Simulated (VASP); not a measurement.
# FeSi (P2_13) in VASP: notebook

The runs below take FeSi through single point, relaxation of cell and atoms, with BLYP.

Program: VASP 6.6.1. These are calculated values, not measurements. Logs are shortened: lines on timing, memory, paths and dates and some standing lists are left out, and cuts for length are marked.

### Step 1. The cell of the first run

It takes space group P2_13 (No. 198, cubic). Conventional cell: a = 4.521 Å, b = 4.521 Å, c = 4.521 Å, α = 90.00°, β = 90.00°, γ = 90.00°. Fe (site symmetry 3) has 7 Si at 2.29 to 2.58 Å and 6 Fe at 2.77 Å within 3.0 Å. Within 3.0 Å of Si (site symmetry 3) lie 7 Fe at 2.29 to 2.58 Å and 6 Si at 2.81 Å.

### Step 2. Single point, BLYP

The input, INCAR:

```
SYSTEM = FeSi
PREC = Accurate
ENCUT = 520
EDIFF = 1E-7
ISMEAR = 0
SIGMA = 0.01
LREAL = .False.
LASPH = .True.
NELM = 80
ALGO = Normal
ISIF = 2
LWAVE = .False.
LCHARG = .True.
GGA = B5
ALDAX = 1.0
AGGAX = 1.0
AGGAC = 1.0
ALDAC = 0.0
LELF = .True.
LVHAR = .True.
NBANDS = 34
```

The input, KPOINTS:

```
regular mesh
0
Gamma
  8 8 8
  0 0 0
```

The input, POSCAR:

```
FeSi
1.0
    4.5206184447      0.0000000000      0.0000000000
    0.0000000000      4.5206184447      0.0000000000
    0.0000000000      0.0000000000      4.5206184447
Fe Si
4 4
Direct
    0.1308494109      0.1308494109      0.1308494109
    0.3691505891      0.8691505891      0.6308494109
    0.6308494109      0.3691505891      0.8691505891
    0.8691505891      0.6308494109      0.3691505891
    0.8381980532      0.8381980532      0.8381980532
    0.6618019468      0.1618019468      0.3381980532
    0.3381980532      0.6618019468      0.1618019468
    0.1618019468      0.3381980532      0.6618019468
```

Potentials or basis: VASP PAW PBE potentials, release 64 (Fe, Si).

Command:

```bash
$ cat potpaw_PBE.64/Fe/POTCAR potpaw_PBE.64/Si/POTCAR > POTCAR
$ mpirun -np 1 vasp_std > vasp.out
```

OUTCAR:

```text
SYSTEM = FeSi
   PREC = Accurate
   ENCUT = 520
   EDIFF = 1E-7
   ISMEAR = 0
   LREAL = .False.
   LASPH = .True.
   NELM = 80
   ISIF = 2
   GGA = B5

 ion  position               nearest neighbor table
   1  0.131  0.131  0.131-   5 2.29   6 2.32   7 2.32   8 2.32   7 2.58   8 2.58   6 2.58   3 2.77
                             4 2.77   2 2.77   2 2.77   4 2.77   3 2.77
   2  0.369  0.869  0.631-   6 2.29   5 2.32   7 2.32   8 2.32   7 2.58   8 2.58   5 2.58   1 2.77
                             1 2.77   3 2.77   3 2.77   4 2.77   4 2.77
   3  0.631  0.369  0.869-   7 2.29   6 2.32   5 2.32   8 2.32   8 2.58   6 2.58   5 2.58   1 2.77
                             4 2.77   2 2.77   2 2.77   4 2.77   1 2.77
   4  0.869  0.631  0.369-   8 2.29   6 2.32   7 2.32   5 2.32   6 2.58   5 2.58   7 2.58   1 2.77
                             3 2.77   2 2.77   1 2.77   2 2.77   3 2.77
   5  0.838  0.838  0.838-   1 2.29   2 2.32   3 2.32   4 2.32   3 2.58   4 2.58   2 2.58   6 2.81
                             7 2.81   8 2.81   6 2.81   8 2.81   7 2.81
   6  0.662  0.162  0.338-   2 2.29   1 2.32   3 2.32   4 2.32   3 2.58   4 2.58   1 2.58   8 2.81
                             5 2.81   5 2.81   7 2.81   7 2.81   8 2.81
   7  0.338  0.662  0.162-   3 2.29   2 2.32   1 2.32   4 2.32   4 2.58   2 2.58   1 2.58   8 2.81
                             5 2.81   8 2.81   6 2.81   6 2.81   5 2.81
   8  0.162  0.338  0.662-   4 2.29   2 2.32   3 2.32   1 2.32   2 2.58   1 2.58   3 2.58   7 2.81
                             5 2.81   7 2.81   5 2.81   6 2.81   6 2.81

  LATTYP: Found a simple cubic cell.
 ALAT       =     4.5206184447

  Lattice vectors:

 A1 = (   4.5206184447,   0.0000000000,   0.0000000000)
 A2 = (   0.0000000000,   4.5206184447,   0.0000000000)
 A3 = (   0.0000000000,   0.0000000000,   4.5206184447)

Analysis of symmetry for initial positions (statically):
=====================================================================
 Subroutine PRICEL returns:
 Original cell was already a primitive cell.

 Routine SETGRP: Setting up the symmetry group for a
 simple cubic supercell.

 Subroutine GETGRP returns: Found 12 space group operations
 (whereof  3 operations were pure point group operations)
 out of a pool of 48 trial point group operations.

The static configuration has the point symmetry C_3 .
 The point group associated with its full space group is T   .

Analysis of symmetry for dynamics (positions and initial velocities):
=====================================================================
 Subroutine PRICEL returns:
 Original cell was already a primitive cell.

 Routine SETGRP: Setting up the symmetry group for a
 simple cubic supercell.

 Subroutine GETGRP returns: Found 12 space group operations
 (whereof  3 operations were pure point group operations)
 out of a pool of 48 trial point group operations.

The dynamic configuration has the point symmetry C_3 .
 The point group associated with its full space group is T   .

 Subroutine INISYM returns: Found 12 space group operations
 (whereof  3 operations are pure point group operations),
 and found     1 'primitive' translations

----------------------------------------------------------------------------------------

                                     Primitive cell

  volume of cell :      92.3833

  direct lattice vectors                    reciprocal lattice vectors
     4.520618445  0.000000000  0.000000000     0.221208671  0.000000000  0.000000000
     0.000000000  4.520618445  0.000000000     0.000000000  0.221208671  0.000000000
     0.000000000  0.000000000  4.520618445     0.000000000  0.000000000  0.221208671

  length of vectors
     4.520618445  4.520618445  4.520618445     0.221208671  0.221208671  0.221208671

  position of ions in fractional coordinates (direct lattice)
     0.130849411  0.130849411  0.130849411
     0.369150589  0.869150589  0.630849411
     0.630849411  0.369150589  0.869150589
     0.869150589  0.630849411  0.369150589
     0.838198053  0.838198053  0.838198053
     0.661801947  0.161801947  0.338198053
     0.338198053  0.661801947  0.161801947
     0.161801947  0.338198053  0.661801947

  ion indices of the primitive-cell ions
   primitive index   ion index
                 1           1
                 2           2
                 3           3
                 4           4
                 5           5
                 6           6
                 7           7
                 8           8

----------------------------------------------------------------------------------------

 KPOINTS: regular mesh

Automatic generation of k-mesh.
 Grid dimensions read from file:
 generate k-points for:    8    8    8

 Generating k-lattice:

  Cartesian coordinates                     Fractional coordinates (reciprocal lattice)
     0.027651084  0.000000000  0.000000000     0.125000000  0.000000000  0.000000000
     0.000000000  0.027651084  0.000000000     0.000000000  0.125000000  0.000000000
     0.000000000  0.000000000  0.027651084     0.000000000  0.000000000  0.125000000

  Length of vectors
     0.027651084  0.027651084  0.027651084

  Shift w.r.t. Gamma in fractional coordinates (k-lattice)
     0.000000000  0.000000000  0.000000000

 Subroutine IBZKPT returns following result:
 ===========================================

 Found     45 irreducible k-points:

 Following reciprocal coordinates:
            Coordinates               Weight
  0.000000  0.000000  0.000000      1.000000
  0.125000  0.000000  0.000000      6.000000
  0.250000  0.000000  0.000000      6.000000
  0.375000  0.000000  0.000000      6.000000
  0.500000  0.000000  0.000000      3.000000
  0.125000  0.125000  0.000000     12.000000
[... 16 lines left out ...]
  0.250000  0.125000  0.125000     24.000000
  0.375000  0.125000  0.125000     24.000000
 [... further k-points ...]
   k-points           NKPTS =     45   k-points in BZ     NKDIM =     45   number of bands    NBANDS=     34
   number of dos      NEDOS =    301   number of ions     NIONS =      8
   total plane-waves  NPLWV =  46656
   dimension x,y,z NGX =    36 NGY =   36 NGZ =   36
   dimension x,y,z NGXF=    72 NGYF=   72 NGZF=   72
   ions per type =               4   4
   NGX,Y,Z   is equivalent  to a cutoff of  13.24, 13.24, 13.24 a.u.
   NGXF,Y,Z  is equivalent  to a cutoff of  26.48, 26.48, 26.48 a.u.
 SYSTEM =  FeSi
   PREC   = accura    normal or accurate (medium, high low for compatibility)
   ISTART =      0    job   : 0-new  1-cont  2-samecut
   ICHARG =      2    charge: 1-file 2-atom 10-const
   ISPIN  =      1    spin polarized calculation?
   LNONCOLLINEAR =      F non collinear calculations
   LSORBIT =      F    spin-orbit coupling
   LASPH  =      T    aspherical Exc in radial PAW
   ENCUT  =  520.0 eV  38.22 Ry    6.18 a.u.   8.41  8.41  8.41*2*pi/ulx,y,z
   NELM   =     80;   NELMIN=  2; NELMDL= -5     # of ELM steps
   EDIFF  = 0.1E-06   stopping-criterion for ELM
   LREAL  =      F    real-space projection
   EDIFFG = 0.1E-05   stopping-criterion for IOM
   NSW    =      0    number of steps for IOM
   IBRION =     -1    ionic relax: 0-MD 1-quasi-New 2-CG
   NFREE  =      0    steps in history (QN), initial steepest desc. (CG)
   ISIF   =      2    stress and relaxation
   ISYM   =      2    0-nonsym 1-usesym 2-fastsym
   POTIM  = 0.5000    time-step for ionic-motion
   TEBEG  =    0.0;   TEEND  =   0.0 temperature during run
   PSTRESS=    0.0 pullay stress
   NELECT =      48.0000    total number of electrons
   NUPDOWN=      -1.0000    fix difference up-down
   EMIN   =  10.00;   EMAX   =-10.00  energy-range for DOS
   EFERMI =   0.00;   METHOD = LEGACY
   ISMEAR =     0;   SIGMA  =   0.01  broadening in eV -4-tet -1-fermi 0-gaus
   EFERMI_NEDOS =   21; number of points for ismear=-14 and -15
   IALGO  =     38    algorithm
   IMIX   =      4    mixing-type and parameters
     AMIX     =   0.40;   BMIX     =  1.00
     AMIX_MAG =   1.60;   BMIX_MAG =  1.00
  volume/ion in A,a.u.               =      11.55        77.93
  Fermi-wavevector in a.u.,A,eV,Ry     =   1.316106  2.487079 23.567112  1.732134
  Thomas-Fermi vector in A             =   2.446241
   LORBIT       =      0    0 simple, 1 ext, 2 COOP (PROOUT), +10 PAW based schemes
   GGA     = B5    functional components
   LHFCALC =     F    Hartree Fock is set to
   AEXX    =    0.0000 exact exchange contribution
   IVDW    =     0    specifies the selected vdW correction
   LEPSILON=     F    determine dielectric tensor
   LRPA    =     F    only Hartree local field effects (RPA)
 non-spin polarized calculation
 Gauss-broadening in eV      SIGMA  =   0.01
  energy-cutoff  :      520.00
  volume of cell :       92.38
 maximum number of plane-waves:      2517
 NGX is ok and might be reduce to    36
   NGX = 17   NGY = 17   NGZ = 17

 number of electron      47.9999972 magnetization

 Free energy of the ion-electron system (eV)
  ---------------------------------------------------
  ext. energy  EPLUGINS =         0.00000000
  ---------------------------------------------------
  free energy    TOTEN  =       -49.37316936 eV

  energy without entropy =      -49.37316936  energy(sigma->0) =      -49.37316936

 E-fermi :   9.6387     XC(G=0): -11.9194

 val. band max:        9.5632197428   @ k =   0.2500   0.0000   0.0000
 cond. band min:       9.7470989987   @ k =   0.2500   0.2500   0.0000
 fundamental gap:      0.1838792559
 Fermi energy:         9.6386993667

 k-point     1 :       0.0000    0.0000    0.0000
  band No.  band energies     occupation
      1      -3.1712      2.00000
      2       1.9510      2.00000
      3       1.9510      2.00000
      4       1.9510      2.00000
      5       4.8357      2.00000
      6       4.8357      2.00000
[... 26 lines left out ...]
     33      13.7475      0.00000
     34      13.7475      0.00000

 k-point     2 :       0.1250    0.0000    0.0000
  band No.  band energies     occupation
      1      -3.0600      2.00000
      2       1.2236      2.00000
      3       2.0152      2.00000
      4       2.4888      2.00000
      5       4.3732      2.00000
      6       4.9087      2.00000
[... 26 lines left out ...]
     33      13.8822      0.00000
     34      13.9349      0.00000
[... 775 lines left out ...]
     33      13.8685      0.00000
     34      14.1080      0.00000

 k-point    24 :       0.3750    0.1250    0.1250
  band No.  band energies     occupation
      1      -1.9844      2.00000
      2      -0.4419      2.00000
      3       1.9767      2.00000
      4       2.7947      2.00000
      5       3.9660      2.00000
      6       4.6153      2.00000
[... 26 lines left out ...]
     33      13.5645      0.00000
     34      14.3597      0.00000

 [... further k-points ...]
[... 5 lines left out ...]
  --------------------------------------------------------------------------------------
  -------------------------------------------------------------------------------------
  Total        0.5112704      0.5112704      0.5112704     -0.0000000     -0.0000000      0.0000000
  in kB        8.8668157      8.8668157      8.8668157     -0.0000000     -0.0000000      0.0000000
  external PRESSURE =       8.8668157 kB  Pullay stress =       0.0000000 kB

 VOLUME and BASIS-vectors are now :
 -----------------------------------------------------------------------------
  energy-cutoff  :      520.00
  volume of cell :       92.38
      direct lattice vectors                 reciprocal lattice vectors
     4.520618445  0.000000000  0.000000000     0.221208671  0.000000000  0.000000000
     0.000000000  4.520618445  0.000000000     0.000000000  0.221208671  0.000000000
     0.000000000  0.000000000  4.520618445     0.000000000  0.000000000  0.221208671

 POSITION                                       TOTAL-FORCE (eV/Angst)
 -----------------------------------------------------------------------------------
      0.59152      0.59152      0.59152         0.027588      0.027588      0.027588
      1.66879      3.92910      2.85183        -0.027588     -0.027588      0.027588
      2.85183      1.66879      3.92910         0.027588     -0.027588     -0.027588
      3.92910      2.85183      1.66879        -0.027588      0.027588     -0.027588
      3.78917      3.78917      3.78917         0.005175      0.005175      0.005175
      2.99175      0.73144      1.52886        -0.005175     -0.005175      0.005175
      1.52886      2.99175      0.73144         0.005175     -0.005175     -0.005175
      0.73144      1.52886      2.99175        -0.005175      0.005175     -0.005175
 -----------------------------------------------------------------------------------
    total drift:                                0.000000      0.000000     -0.000000

  FREE ENERGIE OF THE ION-ELECTRON SYSTEM (eV)
  ---------------------------------------------------
  free  energy   TOTEN  =       -49.3731693592 eV

  energy  without entropy=      -49.3731693592  energy(sigma->0) =      -49.37316936
```

Run time: 96 s. Hardware: 1 thread of Intel Xeon 6975P-C (Granite Rapids), shared host; peak memory 0.27 GiB.

Results:

| Item | Value |
| --- | --- |
| Free energy | -49.3732 eV |
| Pressure | 0.9 GPa |
| Largest force | 0.048 eV/Å |
| Band gap on the k mesh | 0.18 eV, indirect (least direct gap 0.21 eV) |

Forces in eV/Å, atoms in the order of the input:
```
Fe   0.028  0.028  0.028
Fe  -0.028 -0.028  0.028
Fe   0.028 -0.028 -0.028
Fe  -0.028  0.028 -0.028
Si   0.005  0.005  0.005
Si  -0.005 -0.005  0.005
Si   0.005 -0.005 -0.005
Si  -0.005  0.005 -0.005
```

Caveat: the PAW data sets were made with another functional, which shifts forces and pressure a little.

### Step 3. Relaxation of cell and atoms, BLYP

This run uses another cell than the first one, of 11.78 Å³/atom, 1.020 times its volume.

The input, INCAR:

```
SYSTEM = FeSi
AGGAC = 1.0
AGGAX = 1.0
ALDAC = 0.0
ALDAX = 1.0
ALGO = Normal
EDIFF = 1E-6
EDIFFG = -0.005
ENCUT = 600
GGA = B5
IBRION = 2
ISIF = 3
ISMEAR = 0
LASPH = .True.
LCHARG = .False.
LREAL = .False.
LWAVE = .False.
NELM = 60
NSW = 80
PREC = Accurate
SIGMA = 0.01
```

The input, KPOINTS:

```
k-points
0
Gamma
  8 8 8
  0 0 0
```

The input, POSCAR:

```
FeSi
1.0
    4.5507000000      0.0000000000      0.0000000000
    0.0000000000      4.5507000000      0.0000000000
    0.0000000000      0.0000000000      4.5507000000
Fe Si
4 4
Direct
    0.1365200000      0.1365200000      0.1365200000
    0.3634800000      0.8634800000      0.6365200000
    0.6365200000      0.3634800000      0.8634800000
    0.8634800000      0.6365200000      0.3634800000
    0.8424000000      0.8424000000      0.8424000000
    0.6576000000      0.1576000000      0.3424000000
    0.3424000000      0.6576000000      0.1576000000
    0.1576000000      0.3424000000      0.6576000000
```

Potentials or basis: VASP PAW PBE potentials, release 64 (Fe, Si).

Command:

```bash
$ cat potpaw_PBE.64/Fe/POTCAR potpaw_PBE.64/Si/POTCAR > POTCAR
$ mpirun -np 1 vasp_std > vasp.out
```

Run time: 8.8 min. Hardware: 1 thread of Intel Xeon 6975P-C (Granite Rapids), shared host; peak memory 0.28 GiB.

The run converged. Its results:

```yaml
Free_energy: -49.3762 eV
Relaxed_volume: 11.59 Å³/atom
Relaxed_cell: a = 4.526 Å, b = 4.526 Å, c = 4.526 Å, α = 90.00°, β = 90.00°, γ = 90.00°
Space_group_after_relaxing_to_0.05_Å: P2_13 (No. 198)
Energy_gained_by_relaxing: 9.7 meV/atom
Ionic_steps: 11
Pressure_after_relaxing: 0.0 GPa
Largest_force_after_relaxing: 0.003 eV/Å
Band_gap_on_the_k_mesh: 0.18 eV, indirect (least direct gap 0.20 eV)
```

Forces on the atoms (eV/Å):
```
Fe  -0.001 -0.001 -0.001
Fe   0.001  0.001 -0.001
Fe  -0.001  0.001  0.001
Fe   0.001 -0.001  0.001
Si  -0.002 -0.002 -0.002
Si   0.002  0.002 -0.002
Si  -0.002  0.002  0.002
Si   0.002 -0.002  0.002
```

Step by step:
| step | energy change (eV) | largest force (eV/Å) | pressure (GPa) | volume (Å³) |
| --- | --- | --- | --- | --- |
| 1 | 0.0000 | 0.3700 | -4.57 | 94.24 |
| 2 | -0.0199 | 0.0924 | 5.85 | 89.73 |
| 3 | -0.0520 | 0.2269 | 1.00 | 91.67 |
| 4 | -0.0685 | 0.1398 | 0.63 | 92.05 |
| 5 | -0.0756 | 0.0750 | 0.26 | 92.51 |
| 6 | -0.0771 | 0.0399 | -0.34 | 92.83 |
| 7 | -0.0772 | 0.0363 | -0.40 | 92.86 |
| 8 | -0.0773 | 0.0226 | 0.30 | 92.57 |
| 9 | -0.0775 | 0.0092 | -0.02 | 92.70 |
| 10 | -0.0775 | 0.0095 | 0.00 | 92.70 |
| 11 | -0.0776 | 0.0034 | 0.05 | 92.70 |

Final structure:
```xyz
8
Lattice="4.5257 0.0000 0.0000 0.0000 4.5257 0.0000 0.0000 0.0000 4.5257" Properties=species:S:1:pos:R:3 pbc="T T T"
Fe    0.5944    0.5944    0.5944
Fe    1.6685    3.9313    2.8572
Fe    2.8572    1.6685    3.9313
Fe    3.9313    2.8572    1.6685
Si    3.7939    3.7939    3.7939
Si    2.9946    0.7318    1.5311
Si    1.5311    2.9946    0.7318
Si    0.7318    1.5311    2.9946
```

Levels at points of the mesh, in eV from the valence-band top:
| k point | band 20 | band 21 | band 22 | band 23 | band 24 | band 25 | band 26 | band 27 | band 28 | band 29 |
| --- | --- | --- | --- | --- | --- | --- | --- | --- | --- | --- |
| (0.00, 0.00, 0.00) | -0.29 | -0.29 | -0.29 | -0.06 | -0.06 | 0.63 | 0.63 | 0.63 | 2.80 | 2.80 |
| (0.50, 0.00, 0.00) | -1.16 | -0.38 | -0.38 | -0.03 | -0.03 | 0.22 | 0.22 | 1.68 | 1.68 | 2.01 |
| (0.50, 0.50, 0.00) | -1.16 | -0.96 | -0.96 | -0.36 | -0.36 | 0.65 | 0.65 | 1.24 | 1.24 | 2.48 |
| (0.50, 0.50, 0.50) | -0.70 | -0.62 | -0.62 | -0.62 | -0.62 | 0.50 | 0.50 | 0.50 | 0.50 | 5.27 |

Caveat: the PAW data sets were made with another functional, which shifts forces and pressure a little. Spin polarisation is off, so any magnetic state and its effect on volume and gap are missing.
